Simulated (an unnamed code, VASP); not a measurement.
## SnTe: VASP beside the unnamed code

Aim: how closely do two programs agree when they are given the same cell, functional and k mesh? The cell is taken from a series of runs on this material, whose earlier steps may have relaxed, scaled, displaced or heated it; both programs get it as it stands.

Main program and level: unnamed code; plane waves, with VASP 6.6.1 beside it; LDA.

## (1) Starting point

It takes space group Immm (No. 71, orthorhombic). The conventional cell has a = 4.321 Å, b = 4.464 Å, c = 6.236 Å, α = 90.00°, β = 90.00°, γ = 90.00°. Sn has 6 Te at 3.11 to 3.12 Å nearest. Nearest to Te lie 6 Sn at 3.11 to 3.12 Å. Farther neighbours and most contacts between anions are not listed.

Coordinates:

```
Sn Te
1.0
    -0.05046    3.10594    3.11819
     3.10594   -0.05046    3.11819
     3.05549    3.05549    0.00000
Sn Te
1 1
Cartesian
  0.0000 0.0000 0.0000
  3.0555 3.0555 3.1182
```

## (2) VASP: zone-centre phonons, LDA

Second derivatives magnify differences that forces hide, and they need a tight electronic threshold.

Lines of VASP's logs that name or quote its potential files are left out.

INCAR reads:

```
SYSTEM = SnTe
PREC = Accurate
ENCUT = 500
EDIFF = 1E-08
NELM = 120
ISMEAR = 0
SIGMA = 0.01
LREAL = .FALSE.
ALGO = Normal
GGA = PW92
NBANDS = 16
LORBIT = 11
LWAVE = .FALSE.
LCHARG = .FALSE.
ISIF = 2
IBRION = 8
LASPH = .TRUE.
GGA_COMPAT = .FALSE.
KPAR = 2
```

POSCAR reads:

```
SnTe
1.0
   -0.0504550368      3.1059433603      3.1181893910
    3.1059433603     -0.0504550368      3.1181893910
    3.0554883235      3.0554883235      0.0000000000
Sn Te
1 1
Direct
    0.0000000000      0.0000000000      0.0000000000
    0.5000000000      0.5000000000      0.5000000000
```

KPOINTS reads:

```
Automatic mesh
0
Gamma
12 12 12
0 0 0
```

PAW data sets: Sn_d and Te (LDA family, release 64).

Launch:

```
$ mpirun -np 2 vasp_std
```

Numbers of over 12 decimals in the logs are rounded to 6 here.

The program printed:

```text
[banner, memory and clock lines left out]
running    2 mpi-ranks, on    1 nodes
 distrk:  each k-point on    1 cores,    2 groups
 distr:  one band on    1 cores,    1 groups

 POSCAR found type information on POSCAR SnTe
 POSCAR found :  2 types and       2 ions
|                                                                             |
|               ----> ADVICE to this user running VASP <----                  |
|                                                                             |
|     You enforced a specific xc type in the INCAR file but a different       |
|     [... a line on the potential file left out ...]
|     I HOPE YOU KNOW WHAT YOU ARE DOING!                                     |
|                                                                             |

 LDA part: xc-table for (Slater(with rela. corr.)+PW92), standard interpolation
 POSCAR, INCAR and KPOINTS ok, starting setup
 FFT: planning ... GRIDC
 FFT: planning ... GRID_SOFT
 FFT: planning ... GRID
 WAVECAR not read
 entering main loop
       N       E                     dE             d eps       ncg     rms          rms(c)
DAV:   1     0.122505156937E+03    0.12251E+03   -0.94830E+03  9120   0.142E+03
DAV:   2     0.139564046493E+01   -0.12111E+03   -0.11828E+03  9976   0.354E+02
DAV:   3    -0.859377048373E+01   -0.99894E+01   -0.99448E+01 11312   0.880E+01
DAV:   4    -0.886408889529E+01   -0.27032E+00   -0.27027E+00 10824   0.159E+01
DAV:   5    -0.887591658132E+01   -0.11828E-01   -0.11828E-01 13352   0.306E+00    0.505E+00
DAV:   6    -0.882498173741E+01    0.50935E-01   -0.10476E-01 12944   0.235E+00    0.317E+00
DAV:   7    -0.882034017235E+01    0.46416E-02   -0.40031E-02 11944   0.108E+00    0.669E-01
DAV:   8    -0.881938103073E+01    0.95914E-03   -0.66912E-03 11352   0.668E-01    0.147E-01
DAV:   9    -0.881941670967E+01   -0.35679E-04   -0.56133E-04 12712   0.222E-01    0.508E-02
DAV:  10    -0.881939580705E+01    0.20903E-04   -0.68218E-05 11856   0.752E-02    0.232E-02
DAV:  11    -0.881939595553E+01   -0.14848E-06   -0.23320E-05 11920   0.390E-02    0.161E-02
DAV:  12    -0.881939554433E+01    0.41120E-06   -0.22084E-06 11352   0.122E-02    0.929E-03
DAV:  13    -0.881939551843E+01    0.25903E-07   -0.19545E-07 11552   0.274E-03    0.307E-03
DAV:  14    -0.881939550424E+01    0.14190E-07   -0.46473E-08 10928   0.301E-03    0.127E-03
DAV:  15    -0.881939550397E+01    0.26785E-09   -0.10004E-08  6672   0.534E-04
   1 F= -.88193955E+01 E0= -.88193955E+01  d E =-.215200E-11
 Linear response reoptimize wavefunctions to high precision
DAV:   1    -0.881939550394E+01    0.25466E-10   -0.14228E-09  7944   0.269E-04
DAV:   2    -0.881939550394E+01    0.40927E-11   -0.21897E-10  5976   0.129E-04
 Linear response DOF=           4
 Linear response progress:
  Degree of freedom:   1/  4
       N       E                     dE             d eps       ncg     rms          rms(c)
RMM:   1    -0.217559398513E+00   -0.21756E+00    0.34309E-01 18395   0.107E+01
RMM:   2    -0.223009777491E+00   -0.54504E-02   -0.11998E-02 27067   0.882E-01    0.855E-02
RMM:   3    -0.222872178916E+00    0.13760E-03   -0.93307E-04 29814   0.245E-01    0.451E-02
RMM:   4    -0.222617939569E+00    0.25424E-03   -0.85262E-05 29849   0.738E-02    0.825E-03
RMM:   5    -0.222616536604E+00    0.14030E-05   -0.76045E-06 30872   0.226E-02    0.381E-03
RMM:   6    -0.222622887740E+00   -0.63511E-05   -0.12540E-06 30452   0.780E-03    0.133E-03
RMM:   7    -0.222622855547E+00    0.32192E-07   -0.36659E-07 31198   0.307E-03    0.780E-04
RMM:   8    -0.222620551287E+00    0.23043E-05    0.24722E-07 30314   0.134E-03    0.205E-04
RMM:   9    -0.222620359845E+00    0.19144E-06    0.39403E-07 31995   0.615E-04    0.212E-04
RMM:  10    -0.222620167978E+00    0.19187E-06    0.53006E-07 31725   0.301E-04    0.181E-04
RMM:  11    -0.222620258743E+00   -0.90765E-07    0.42779E-07 32981   0.158E-04    0.369E-04
RMM:  12    -0.222619879168E+00    0.37957E-06    0.20614E-07 30092   0.103E-04    0.114E-04
RMM:  13    -0.222619738461E+00    0.14071E-06    0.10288E-07 31618   0.604E-05    0.164E-05
RMM:  14    -0.222619704197E+00    0.34265E-07    0.43551E-08 32400   0.357E-05    0.237E-06
RMM:  15    -0.222619674298E+00    0.29899E-07    0.23820E-08 29582   0.257E-05    0.274E-06
RMM:  16    -0.222619667279E+00    0.70190E-08    0.98067E-09 28413   0.204E-05    0.282E-06
 first order change of Fermi-energy   0.44868E-03
 force on displaced ion       1 direction 1 :  -0.368  -0.158   0.000
 Linear response progress:
  Degree of freedom:   2/  4
       N       E                     dE             d eps       ncg     rms          rms(c)
RMM:   1    -0.217547936083E+00   -0.21755E+00    0.34586E-01 10833   0.107E+01
RMM:   2    -0.222987830578E+00   -0.54399E-02   -0.11952E-02 15801   0.879E-01    0.831E-02
RMM:   3    -0.222856657380E+00    0.13117E-03   -0.92696E-04 17408   0.243E-01    0.437E-02
RMM:   4    -0.222607957224E+00    0.24870E-03   -0.83508E-05 17468   0.729E-02    0.822E-03
RMM:   5    -0.222605599011E+00    0.23582E-05   -0.75401E-06 18023   0.222E-02    0.377E-03
RMM:   6    -0.222611445102E+00   -0.58461E-05   -0.12437E-06 17782   0.769E-03    0.135E-03
RMM:   7    -0.222611470759E+00   -0.25657E-07   -0.29629E-07 18261   0.301E-03    0.756E-04
RMM:   8    -0.222609008976E+00    0.24618E-05    0.16598E-07 17656   0.132E-03    0.152E-04
RMM:   9    -0.222608954674E+00    0.54302E-07    0.36213E-07 18736   0.596E-04    0.213E-04
RMM:  10    -0.222608846875E+00    0.10780E-06    0.47218E-07 18809   0.287E-04    0.218E-04
RMM:  11    -0.222608858759E+00   -0.11884E-07    0.48057E-07 19043   0.152E-04    0.377E-04
RMM:  12    -0.222608520663E+00    0.33810E-06    0.24253E-07 17012   0.919E-05    0.984E-05
RMM:  13    -0.222608342947E+00    0.17772E-06    0.12454E-07 18346   0.573E-05    0.346E-05
RMM:  14    -0.222608295159E+00    0.47788E-07    0.49791E-08 18919   0.334E-05    0.593E-05
RMM:  15    -0.222608297381E+00   -0.22227E-08    0.29490E-08 18443   0.224E-05    0.267E-05
 first order change of Fermi-energy   0.23220E-03
 force on displaced ion       1 direction 3 :   0.000   0.000  -0.297
 Linear response progress:
  Degree of freedom:   3/  4
       N       E                     dE             d eps       ncg     rms          rms(c)
RMM:   1    -0.479264769631E-01   -0.47926E-01    0.63783E-02 33093   0.894E-01
RMM:   2    -0.483440523916E-01   -0.41758E-03   -0.20584E-03 28758   0.225E-01    0.692E-02
RMM:   3    -0.484945822177E-01   -0.15053E-03   -0.16949E-04 29125   0.649E-02    0.497E-02
RMM:   4    -0.487226225426E-01   -0.22804E-03   -0.25823E-05 28750   0.320E-02    0.583E-03
RMM:   5    -0.487295183108E-01   -0.68958E-05   -0.10714E-06 29693   0.777E-03    0.303E-03
RMM:   6    -0.487302613992E-01   -0.74309E-06   -0.95753E-08 29134   0.223E-03    0.741E-04
RMM:   7    -0.487286635575E-01    0.15978E-05   -0.28725E-09 29902   0.475E-04    0.124E-04
RMM:   8    -0.487288365187E-01   -0.17296E-06    0.59792E-09 28772   0.153E-04    0.409E-05
RMM:   9    -0.487288198846E-01    0.16634E-07    0.20466E-07 31409   0.537E-05    0.190E-05
RMM:  10    -0.487288489325E-01   -0.29048E-07    0.38683E-07 31550   0.178E-05    0.300E-06
RMM:  11    -0.487288294643E-01    0.19468E-07    0.22100E-08 29344   0.859E-06    0.885E-07
RMM:  12    -0.487288296097E-01   -0.14538E-09   -0.75906E-09 22439   0.614E-06    0.389E-07
 first order change of Fermi-energy  -0.19644E-03
 force on displaced ion       2 direction 1 :  -0.361  -0.171   0.000
 Linear response progress:
  Degree of freedom:   4/  4
       N       E                     dE             d eps       ncg     rms          rms(c)
RMM:   1    -0.479433435247E-01   -0.47943E-01    0.63423E-02 19239   0.887E-01
RMM:   2    -0.483564656008E-01   -0.41312E-03   -0.20350E-03 16849   0.223E-01    0.672E-02
RMM:   3    -0.485059497069E-01   -0.14948E-03   -0.16598E-04 17024   0.641E-02    0.486E-02
RMM:   4    -0.487306012866E-01   -0.22465E-03   -0.25434E-05 16831   0.315E-02    0.576E-03
RMM:   5    -0.487380774322E-01   -0.74761E-05   -0.10865E-06 17437   0.775E-03    0.300E-03
RMM:   6    -0.487386206313E-01   -0.54320E-06   -0.96859E-08 17031   0.221E-03    0.744E-04
RMM:   7    -0.487370997453E-01    0.15209E-05    0.29105E-09 17479   0.472E-04    0.124E-04
RMM:   8    -0.487372099650E-01   -0.11022E-06    0.28561E-08 16862   0.149E-04    0.408E-05
RMM:   9    -0.487371883341E-01    0.21631E-07    0.21154E-07 18255   0.534E-05    0.190E-05
RMM:  10    -0.487372203334E-01   -0.31999E-07    0.37983E-07 18358   0.182E-05    0.291E-06
RMM:  11    -0.487372015417E-01    0.18792E-07    0.54042E-09 16943   0.888E-06    0.939E-07
RMM:  12    -0.487372017255E-01   -0.18376E-09   -0.29907E-08 12936   0.646E-06    0.393E-07
 first order change of Fermi-energy  -0.38059E-03
 force on displaced ion       2 direction 3 :   0.000   0.000  -0.285
 Linear response finished
```

From OUTCAR (step 2):

```text
ion  position               nearest neighbor table
   1  0.000  0.000  0.000-   2 3.11   2 3.11   2 3.11   2 3.11   2 3.12   2 3.12
   2  0.500  0.500  0.500-   1 3.11   1 3.11   1 3.11   1 3.11   1 3.12   1 3.12

  LATTYP: Found a body centered orthorhombic cell.
 ALAT       =     4.3211130268
 B/A-ratio  =     1.0330258417
 C/A-ratio  =     1.4432343573

 Subroutine GETGRP returns: Found  8 space group operations
 (whereof  8 operations were pure point group operations)

The static configuration has the point symmetry D_2h.

 Found    280 irreducible k-points:

   k-points           NKPTS =    280   k-points in BZ     NKDIM =    280   number of bands    NBANDS=     16

   dimension x,y,z NGX =    32 NGY =   32 NGZ =   32
   dimension x,y,z NGXF=    64 NGYF=   64 NGZF=   64

   ENCUT  =  500.0 eV  36.75 Ry    6.06 a.u.   8.02  8.02  7.88*2*pi/ulx,y,z

   NELECT =      20.0000    total number of electrons

 k-points in reciprocal lattice and weights: Automatic mesh
   0.00000000  0.00000000  0.00000000       0.001
   0.08333333  0.00000000  0.00000000       0.002
   0.16666667  0.00000000  0.00000000       0.002
   0.25000000  0.00000000  0.00000000       0.002
   0.33333333  0.00000000  0.00000000       0.002
   0.41666667  0.00000000  0.00000000       0.002
   0.50000000  0.00000000  0.00000000       0.001
   0.08333333  0.08333333  0.00000000       0.001
   0.16666667  0.08333333  0.00000000       0.002
[...]
0.25000000  0.25000000  0.50000000       0.001
  -0.25000000  0.25000000  0.50000000       0.001

 average (electrostatic) potential at core
       1 -99.9445       2 -88.3143

  Total        0.2457601      0.2457601      0.0234606      0.2219410      0.0000000      0.0000000
  in kB        6.5466193      6.5466193      0.6249500      5.9121193      0.0000000      0.0000000
  external PRESSURE =       4.5727295 kB  Pullay stress =       0.0000000 kB

  energy-cutoff  :      500.00
  volume of cell :       60.15
      direct lattice vectors                 reciprocal lattice vectors
    -0.050455037  3.105943360  3.118189391    -0.158408394  0.158408394  0.160349465
     3.105943360 -0.050455037  3.118189391     0.158408394 -0.158408394  0.160349465
     3.055488324  3.055488324  0.000000000     0.163639964  0.163639964 -0.160349465

 POSITION                                       TOTAL-FORCE (eV/Angst)
 -----------------------------------------------------------------------------------
      0.00000      0.00000      0.00000         0.000000      0.000000     -0.000000
      3.05549      3.05549      3.11819        -0.000000     -0.000000      0.000000
 -----------------------------------------------------------------------------------
    total drift:                                0.000000     -0.000000     -0.000000

 Eigenvectors and eigenvalues of the dynamical matrix
 ----------------------------------------------------

   1 f  =    1.449168 THz     9.105392 2PiTHz   48.339044 cm-1     5.993275 meV
             X         Y         Z           dx          dy          dz
      0.000000  0.000000  0.000000     0.507553    0.507553    0.000000
      3.055488  3.055488  3.118189    -0.492331   -0.492331   -0.000000

   2 f  =    1.075649 THz     6.758504 2PiTHz   35.879801 cm-1     4.448526 meV
             X         Y         Z           dx          dy          dz
      0.000000  0.000000  0.000000     0.000000    0.000000   -0.726808
      3.055488  3.055488  3.118189    -0.000000    0.000000    0.686840

   3 f  =    0.892920 THz     5.610380 2PiTHz   29.784595 cm-1     3.692818 meV
             X         Y         Z           dx          dy          dz
      0.000000  0.000000  0.000000     0.520802   -0.520802    0.000000
      3.055488  3.055488  3.118189    -0.478294    0.478294   -0.000000

   4 f/i=    0.004099 THz     0.025754 2PiTHz    0.136724 cm-1     0.016952 meV
             X         Y         Z           dx          dy          dz
      0.000000  0.000000  0.000000    -0.492331   -0.492331    0.000000
      3.055488  3.055488  3.118189    -0.507553   -0.507553    0.000000

   5 f/i=    0.010988 THz     0.069041 2PiTHz    0.366526 cm-1     0.045443 meV
             X         Y         Z           dx          dy          dz
      0.000000  0.000000  0.000000     0.000000    0.000000    0.686840
      3.055488  3.055488  3.118189     0.000000    0.000000    0.726808

   6 f/i=    0.021854 THz     0.137314 2PiTHz    0.728980 cm-1     0.090382 meV
             X         Y         Z           dx          dy          dz
      0.000000  0.000000  0.000000     0.478294   -0.478294   -0.000000
      3.055488  3.055488  3.118189     0.520802   -0.520802   -0.000000

 ELASTIC MODULI CONTR FROM IONIC RELAXATION (kBar)
 Direction    XX          YY          ZZ          XY          YZ          ZX
 --------------------------------------------------------------------------------
 XX           0.0000      0.0000      0.0000      0.0000      0.0000      0.0000
 YY           0.0000      0.0000      0.0000      0.0000      0.0000      0.0000
 ZZ           0.0000      0.0000      0.0000      0.0000      0.0000      0.0000
 XY           0.0000      0.0000      0.0000      0.0000      0.0000      0.0000
 YZ           0.0000      0.0000      0.0000      0.0000      0.0000      0.0000
 ZX           0.0000      0.0000      0.0000      0.0000      0.0000      0.0000
 --------------------------------------------------------------------------------
```

(Continued in part 2 of 2.)

[Lines on the potential files, build, host, timing and source positions are cut from VASP's logs without a mark.]

[Logs are printed without paths, hosts, clocks, repeated set-up lines and the standing remarks that a program may print on its own settings, such as how far it seeks lower states.]

[Hosts, paths, dates, database ids (printed as entryN), source tags and the programs' standing remarks are cut or masked in the printed files.]

[VASP runs that did not converge can be left out without a line of their own.]
